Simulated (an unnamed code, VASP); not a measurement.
Two plane-wave programs on Si

```
Si
1.0
     0.00000    2.72185    2.72185
     2.72185    0.00000    2.72185
     2.72185    2.72185    0.00000
Si
2
Direct
  0.25000 0.25000 0.25000
  0.00000 0.00000 0.00000
```

Alike in both runs: functional r2SCAN; k mesh 8 × 8 × 8; occupations gaussian, width 0.02 eV; no spin polarisation.

The unnamed code relaxed the structure, and its values are those at the end. VASP's run is a single point on that final structure, the one shown.

|  | VASP | unnamed code |
| --- | --- | --- |
| version | VASP 6.6.1 | unnamed code |
| potentials or method | VASP PAW PBE potentials, release 64 (Si) | scalar-relativistic, plane waves, PAW |
| plane-wave cutoff (eV) | 520 | 500 |
| valence electrons in the cell | 8 | 8 |

The unnamed code gave:

```
gap on the k mesh at the Fermi level (eV) : 0.81
least direct gap on the mesh (eV)         : 2.74
pressure (GPa)                            : 0.0
```

**Question.** Estimate VASP's values.

**Answer.** gap on the k mesh at the Fermi level (eV): 0.83; least direct gap on the mesh (eV): 2.75; pressure (GPa): -0.2.

Caveats: the PAW data sets were made with another functional, which shifts forces and pressure a little (VASP). A k mesh can miss the band edges. r2SCAN opens gaps a little over a GGA but as a rule still falls short of measured ones.
